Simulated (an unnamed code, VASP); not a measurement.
## Sb2Pt (Geversite) in two plane-wave programs

Wanted: the spread between two codes on one cell, functional and k mesh. The cell comes out of the VASP series on this material, whose earlier steps may have relaxed, scaled or displaced it; both programs get it as it stands.

Program: the unnamed code. Level of theory: plane waves, with VASP 6.6.1 beside it; band structure at r2SCAN with D3(BJ), single point at r2SCAN with D3(BJ) and electric field gradients at r2SCAN with D3(BJ). Results are calculated unless marked as measured.

### 1. Starting point

It takes space group Pa-3 (No. 205, cubic). Conventional cell: a = 6.466 Å, b = 6.466 Å, c = 6.466 Å, α = 90.00°, β = 90.00°, γ = 90.00°. Pt has 6 Sb at 2.68 Å nearest. Nearest to Sb lie 3 Pt at 2.68 Å and 1 Sb at 2.79 Å. Farther neighbours are not listed.

Coordinates:

```xyz
12
Lattice="6.4662 0.0000 0.0000 0.0000 6.4662 0.0000 0.0000 0.0000 6.4662" Properties=species:S:1:pos:R:3 pbc="T T T"
Pt    0.0000    3.2331    3.2331
Pt    3.2331    3.2331    0.0000
Pt    3.2331    0.0000    3.2331
Pt    0.0000    0.0000    0.0000
Sb    2.4266    0.8065    5.6597
Sb    0.8065    5.6597    2.4266
Sb    5.6597    2.4266    0.8065
Sb    4.0396    4.0396    4.0396
Sb    4.0396    5.6597    0.8065
Sb    5.6597    0.8065    4.0396
Sb    0.8065    4.0396    5.6597
Sb    2.4266    2.4266    2.4266
```

### 2. VASP: band structure, r2SCAN with D3(BJ)

Levels along a path test the potential and the projectors away from the mesh points.

Lines of VASP's logs that name or quote its potential files are left out.

INCAR reads:

```
SYSTEM = Sb2Pt
PREC = Accurate
ENCUT = 400
EDIFF = 1E-06
NELM = 100
ISMEAR = 0
SIGMA = 0.05
LREAL = .FALSE.
ALGO = Normal
METAGGA = R2SCAN
IVDW = 12
VDW_S6 = 1
VDW_S8 = 0.78981345
VDW_A1 = 0.49484001
VDW_A2 = 5.73083694
LASPH = .TRUE.
NBANDS = 68
LORBIT = 11
LWAVE = .FALSE.
LCHARG = .FALSE.
KPAR = 4
```

POSCAR reads:

```
Sb2Pt
1.0
    6.4662014977      0.0000000000      0.0000000000
    0.0000000000      6.4662014977      0.0000000000
    0.0000000000      0.0000000000      6.4662014977
Pt Sb
4 8
Direct
    0.0000000000      0.5000000000      0.5000000000
    0.5000000000      0.5000000000      0.0000000000
    0.5000000000      0.0000000000      0.5000000000
    0.0000000000      0.0000000000      0.0000000000
    0.3752714340      0.1247285660      0.8752714340
    0.1247285660      0.8752714340      0.3752714340
    0.8752714340      0.3752714340      0.1247285660
    0.6247285660      0.6247285660      0.6247285660
    0.6247285660      0.8752714340      0.1247285660
    0.8752714340      0.1247285660      0.6247285660
    0.1247285660      0.6247285660      0.8752714340
    0.3752714340      0.3752714340      0.3752714340
```

KPOINTS reads:

```
Automatic mesh
0
Gamma
4 4 4
0 0 0
```

KPOINTS_OPT reads:

```
Line mode
12
Line-mode
Reciprocal
  0.00000000   0.00000000   0.00000000 GAMMA
  0.00000000   0.50000000   0.00000000 X

  0.00000000   0.50000000   0.00000000 X
  0.50000000   0.50000000   0.00000000 M

  0.50000000   0.50000000   0.00000000 M
  0.00000000   0.00000000   0.00000000 GAMMA

  0.00000000   0.00000000   0.00000000 GAMMA
  0.50000000   0.50000000   0.50000000 R

  0.50000000   0.50000000   0.50000000 R
  0.00000000   0.50000000   0.00000000 X

  0.50000000   0.50000000   0.00000000 M
  0.50000000   0.50000000   0.50000000 R
```

PAW data sets: Pt and Sb (PBE family, release 64).

Command:

```console
$ mpirun -np 4 vasp_std
```

Numbers of over 12 decimals in the logs are rounded to 6 here.

What it wrote:

```text
[banner, memory and clock lines left out]
running    4 mpi-ranks, on    1 nodes
 distrk:  each k-point on    1 cores,    4 groups
 distr:  one band on    1 cores,    1 groups

 POSCAR found type information on POSCAR PtSb
 POSCAR found :  2 types and      12 ions
|                                                                             |
|               ----> ADVICE to this user running VASP <----                  |
|                                                                             |
|     You enforced a specific xc type in the INCAR file but a different       |
|     [... a line on the potential file left out ...]
|     I HOPE YOU KNOW WHAT YOU ARE DOING!                                     |
|                                                                             |

 LDA part: xc-table for (None), standard interpolation
 POSCAR, INCAR and KPOINTS ok, starting setup
 FFT: planning ... GRIDC
 FFT: planning ... GRID_SOFT
 FFT: planning ... GRID
 WAVECAR not read
 entering main loop
       N       E                     dE             d eps       ncg     rms          rms(c)
DAV:   1     0.114323315234E+02    0.11432E+02   -0.26729E+04  1496   0.844E+02
DAV:   2    -0.412985034563E+03   -0.42442E+03   -0.39299E+03  1736   0.186E+02
DAV:   3    -0.435674708726E+03   -0.22690E+02   -0.22171E+02  1776   0.456E+01
DAV:   4    -0.435925849759E+03   -0.25114E+00   -0.25075E+00  1696   0.537E+00
DAV:   5    -0.435929822709E+03   -0.39729E-02   -0.39728E-02  1680   0.715E-01    0.170E+01
DAV:   6    -0.418605307742E+03    0.17325E+02   -0.11105E+01  1596   0.166E+01    0.841E+00
DAV:   7    -0.418038207813E+03    0.56710E+00   -0.14650E+00  1572   0.676E+00    0.544E+00
DAV:   8    -0.418108023402E+03   -0.69816E-01   -0.25683E-01  1620   0.155E+00    0.180E+00
DAV:   9    -0.418081740562E+03    0.26283E-01   -0.92769E-02  1572   0.165E+00    0.311E-01
DAV:  10    -0.418084462453E+03   -0.27219E-02   -0.85890E-03  1660   0.306E-01    0.184E-01
DAV:  11    -0.418084739091E+03   -0.27664E-03   -0.42689E-04  1688   0.102E-01    0.109E-01
DAV:  12    -0.418084540669E+03    0.19842E-03   -0.34620E-04  1596   0.103E-01    0.186E-02
DAV:  13    -0.418084545910E+03   -0.52410E-05   -0.26711E-05  1600   0.212E-02    0.922E-03
DAV:  14    -0.418084545287E+03    0.62346E-06   -0.14043E-06  1032   0.690E-03
   1 F= -.42142470E+03 E0= -.42142237E+03  d E =-.466319E-02
 Start KPOINTS_OPT (optional k-point list driver)
k-point batch [1-11\72]
       N       E                     dE             ncg
DAV:   1     0.850946433486E+04    0.33314E+04     1496
DAV:   2     0.375223688163E+04   -0.47572E+04     1744
DAV:   3     0.351098462906E+04   -0.24125E+03     1816
DAV:   4     0.350826265990E+04   -0.27220E+01     1688
DAV:   5     0.350820915995E+04   -0.53500E-01     1692
DAV:   6     0.350820734783E+04   -0.18121E-02     1692
DAV:   7     0.350820727515E+04   -0.72673E-04     1736
DAV:   8     0.350820727220E+04   -0.29521E-05     1332
DAV:   9     0.350820727195E+04   -0.25539E-06     1060
[...]
k-point batch [67-72\72]
       N       E                     dE             ncg
DAV:   1     0.122965161561E+05   -0.49621E+04      816
DAV:   2     0.971114359419E+04   -0.25854E+04      932
DAV:   3     0.957333285900E+04   -0.13781E+03      956
DAV:   4     0.957168302677E+04   -0.16498E+01      940
DAV:   5     0.957165265685E+04   -0.30370E-01      936
DAV:   6     0.957165166246E+04   -0.99439E-03      924
DAV:   7     0.957165162318E+04   -0.39282E-04      944
DAV:   8     0.957165162159E+04   -0.15910E-05      756
DAV:   9     0.957165162146E+04   -0.12694E-06      624
```

From OUTCAR (step 2):

```text
ion  position               nearest neighbor table
   1  0.000  0.500  0.500-   6 2.68   7 2.68   8 2.68  10 2.68  11 2.68  12 2.68
   2  0.500  0.500  0.000-   5 2.68   7 2.68   8 2.68   9 2.68  11 2.68  12 2.68
   3  0.500  0.000  0.500-   5 2.68   6 2.68   8 2.68   9 2.68  10 2.68  12 2.68
   4  0.000  0.000  0.000-   5 2.68   6 2.68   7 2.68   9 2.68  10 2.68  11 2.68
   5  0.375  0.125  0.875-   2 2.68   3 2.68   4 2.68   9 2.79  10 3.62  11 3.62  12 3.62  12 3.62
                            11 3.62  10 3.62
   6  0.125  0.875  0.375-   1 2.68   3 2.68   4 2.68  10 2.79   9 3.62  11 3.62  12 3.62  11 3.62
                            12 3.62   9 3.62
   7  0.875  0.375  0.125-   1 2.68   2 2.68   4 2.68  11 2.79  10 3.62   9 3.62  12 3.62  10 3.62
                             9 3.62  12 3.62
   8  0.625  0.625  0.625-   1 2.68   2 2.68   3 2.68  12 2.79  10 3.62  11 3.62   9 3.62   9 3.62
                            10 3.62  11 3.62
   9  0.625  0.875  0.125-   2 2.68   3 2.68   4 2.68   5 2.79   6 3.62   7 3.62   8 3.62   8 3.62
                             7 3.62   6 3.62
  10  0.875  0.125  0.625-   1 2.68   3 2.68   4 2.68   6 2.79   5 3.62   7 3.62   8 3.62   7 3.62
                             8 3.62   5 3.62
  11  0.125  0.625  0.875-   1 2.68   2 2.68   4 2.68   7 2.79   6 3.62   5 3.62   8 3.62   6 3.62
                             5 3.62   8 3.62
  12  0.375  0.375  0.375-   1 2.68   2 2.68   3 2.68   8 2.79   6 3.62   7 3.62   5 3.62   5 3.62
                             6 3.62   7 3.62

  LATTYP: Found a simple cubic cell.
 ALAT       =     6.4662014977

 Subroutine GETGRP returns: Found 24 space group operations
 (whereof  6 operations were pure point group operations)

The static configuration has the point symmetry S_6 .
 The point group associated with its full space group is T_h .

 Found     11 irreducible k-points:

   k-points           NKPTS =     11   k-points in BZ     NKDIM =     11   number of bands    NBANDS=     68

   dimension x,y,z NGX =    42 NGY =   42 NGZ =   42
   dimension x,y,z NGXF=    84 NGYF=   84 NGZF=   84

   ENCUT  =  400.0 eV  29.40 Ry    5.42 a.u.  10.54 10.54 10.54*2*pi/ulx,y,z

   NELECT =      80.0000    total number of electrons

 k-points in reciprocal lattice and weights: Automatic mesh
   0.00000000  0.00000000  0.00000000       0.016
   0.25000000  0.00000000  0.00000000       0.094
   0.50000000  0.00000000  0.00000000       0.047
   0.25000000  0.25000000  0.00000000       0.188
   0.50000000  0.25000000  0.00000000       0.094
  -0.25000000  0.50000000  0.00000000       0.094
   0.50000000  0.50000000  0.00000000       0.047
   0.25000000  0.25000000  0.25000000       0.125
   0.50000000  0.25000000  0.25000000       0.188
   0.50000000  0.50000000  0.25000000       0.094
   0.50000000  0.50000000  0.50000000       0.016

 average (electrostatic) potential at core
       1 -70.9386       2 -70.9386       3 -70.9386       4 -70.9386       5 -88.8306
       6 -88.8306       7 -88.8306       8 -88.8306       9 -88.8306      10 -88.8306
      11 -88.8306      12 -88.8306

 E-fermi :   9.1195

 k-point     1 :       0.0000    0.0000    0.0000
  band No.  band energies     occupation
    ...
     39       8.5201      2.00000
     40       8.5201      2.00000
     41       9.1421      0.52367
     42       9.1421      0.52366
     43       9.1421      0.52366
     44      10.1851      0.00000
     45      12.5577      0.00000
     46      12.5577      0.00000
     47      12.5577      0.00000
     48      13.7618      0.00000
    ...

 k-point     2 :       0.2500    0.0000    0.0000
  band No.  band energies     occupation
    ...
     36       7.0550      2.00000
     37       7.4202      2.00000
     38       8.0820      2.00000
     39       8.1916      2.00000
     40       9.0993      1.43279
     41       9.4084      0.00000
     42       9.4448      0.00000
     43       9.5416      0.00000
     44      10.5017      0.00000
     45      11.9109      0.00000
    ...

 k-point     3 :       0.5000    0.0000    0.0000
  band No.  band energies     occupation
    ...
     36       7.1366      2.00000
     37       7.5488      2.00000
     38       7.5488      2.00000
     39       8.3426      2.00000
     40       8.3426      2.00000
     41       9.9645      0.00000
     42       9.9645      0.00000
     43      10.7430      0.00000
     44      10.7430      0.00000
     45      11.5064      0.00000
    ...

 Edisp (eV)   -3.34016

  Total       0.02675     0.02675     0.02675     0.00000     0.00000    -0.00000
  in kB       0.15852     0.15852     0.15852     0.00000     0.00000    -0.00000
  external pressure =        0.16 kB  Pullay stress =        0.00 kB

  energy-cutoff  :      400.00
  volume of cell :      270.36
      direct lattice vectors                 reciprocal lattice vectors
     6.466201498  0.000000000  0.000000000     0.154650300  0.000000000  0.000000000
     0.000000000  6.466201498  0.000000000     0.000000000  0.154650300  0.000000000
     0.000000000  0.000000000  6.466201498     0.000000000  0.000000000  0.154650300

 POSITION                                       TOTAL-FORCE (eV/Angst)
 -----------------------------------------------------------------------------------
      0.00000      3.23310      3.23310         0.000000      0.000000      0.000000
      3.23310      3.23310      0.00000         0.000000      0.000000      0.000000
      3.23310      0.00000      3.23310         0.000000      0.000000      0.000000
      0.00000      0.00000      0.00000         0.000000      0.000000      0.000000
      2.42658      0.80652      5.65968         0.001515     -0.001515      0.001515
      0.80652      5.65968      2.42658        -0.001515      0.001515      0.001515
      5.65968      2.42658      0.80652         0.001515      0.001515     -0.001515
      4.03962      4.03962      4.03962        -0.001515     -0.001515     -0.001515
      4.03962      5.65968      0.80652        -0.001515      0.001515     -0.001515
      5.65968      0.80652      4.03962         0.001515     -0.001515     -0.001515
      0.80652      4.03962      5.65968        -0.001515     -0.001515      0.001515
      2.42658      2.42658      2.42658         0.001515      0.001515      0.001515
 -----------------------------------------------------------------------------------
    total drift:                                0.000000     -0.000000     -0.000000

  FREE ENERGIE OF THE ION-ELECTRON SYSTEM (eV)
  ---------------------------------------------------
  free  energy   TOTEN  =      -421.4247041400 eV

  energy  without entropy=     -421.4200409546  energy(sigma->0) =     -421.42237255

 total charge
# of ion       s       p       d       tot
------------------------------------------
    1        0.692   0.707   8.054   9.453
    2        0.692   0.707   8.054   9.453
    3        0.692   0.707   8.054   9.453
    4        0.692   0.707   8.054   9.453
    5        1.127   1.227   0.064   2.419
    6        1.127   1.227   0.064   2.419
    7        1.127   1.227   0.064   2.419
    8        1.127   1.227   0.064   2.419
    9        1.127   1.227   0.064   2.419
   10        1.127   1.227   0.064   2.419
   11        1.127   1.227   0.064   2.419
   12        1.127   1.227   0.064   2.419
--------------------------------------------------
tot         11.787  12.644  32.733  57.164

[... 3 further parts left out ...]
```

Spin-orbit coupling is off here; with elements this heavy it splits and shifts levels by tenths of an eV or more. The PAW data sets were made with PBE, which is usual practice but a small mismatch for other functionals.

(Part 1 of 3 ends here.)

[Lines on the potential files, build, host, timing and source positions are cut from VASP's logs without a mark.]

[Logs are printed without paths, hosts, clocks, repeated set-up lines and the standing remarks that a program may print on its own settings, such as how far it seeks lower states.]

[Hosts, paths, dates, database ids (printed as entryN), source tags and the programs' standing remarks are cut or masked in the printed files.]
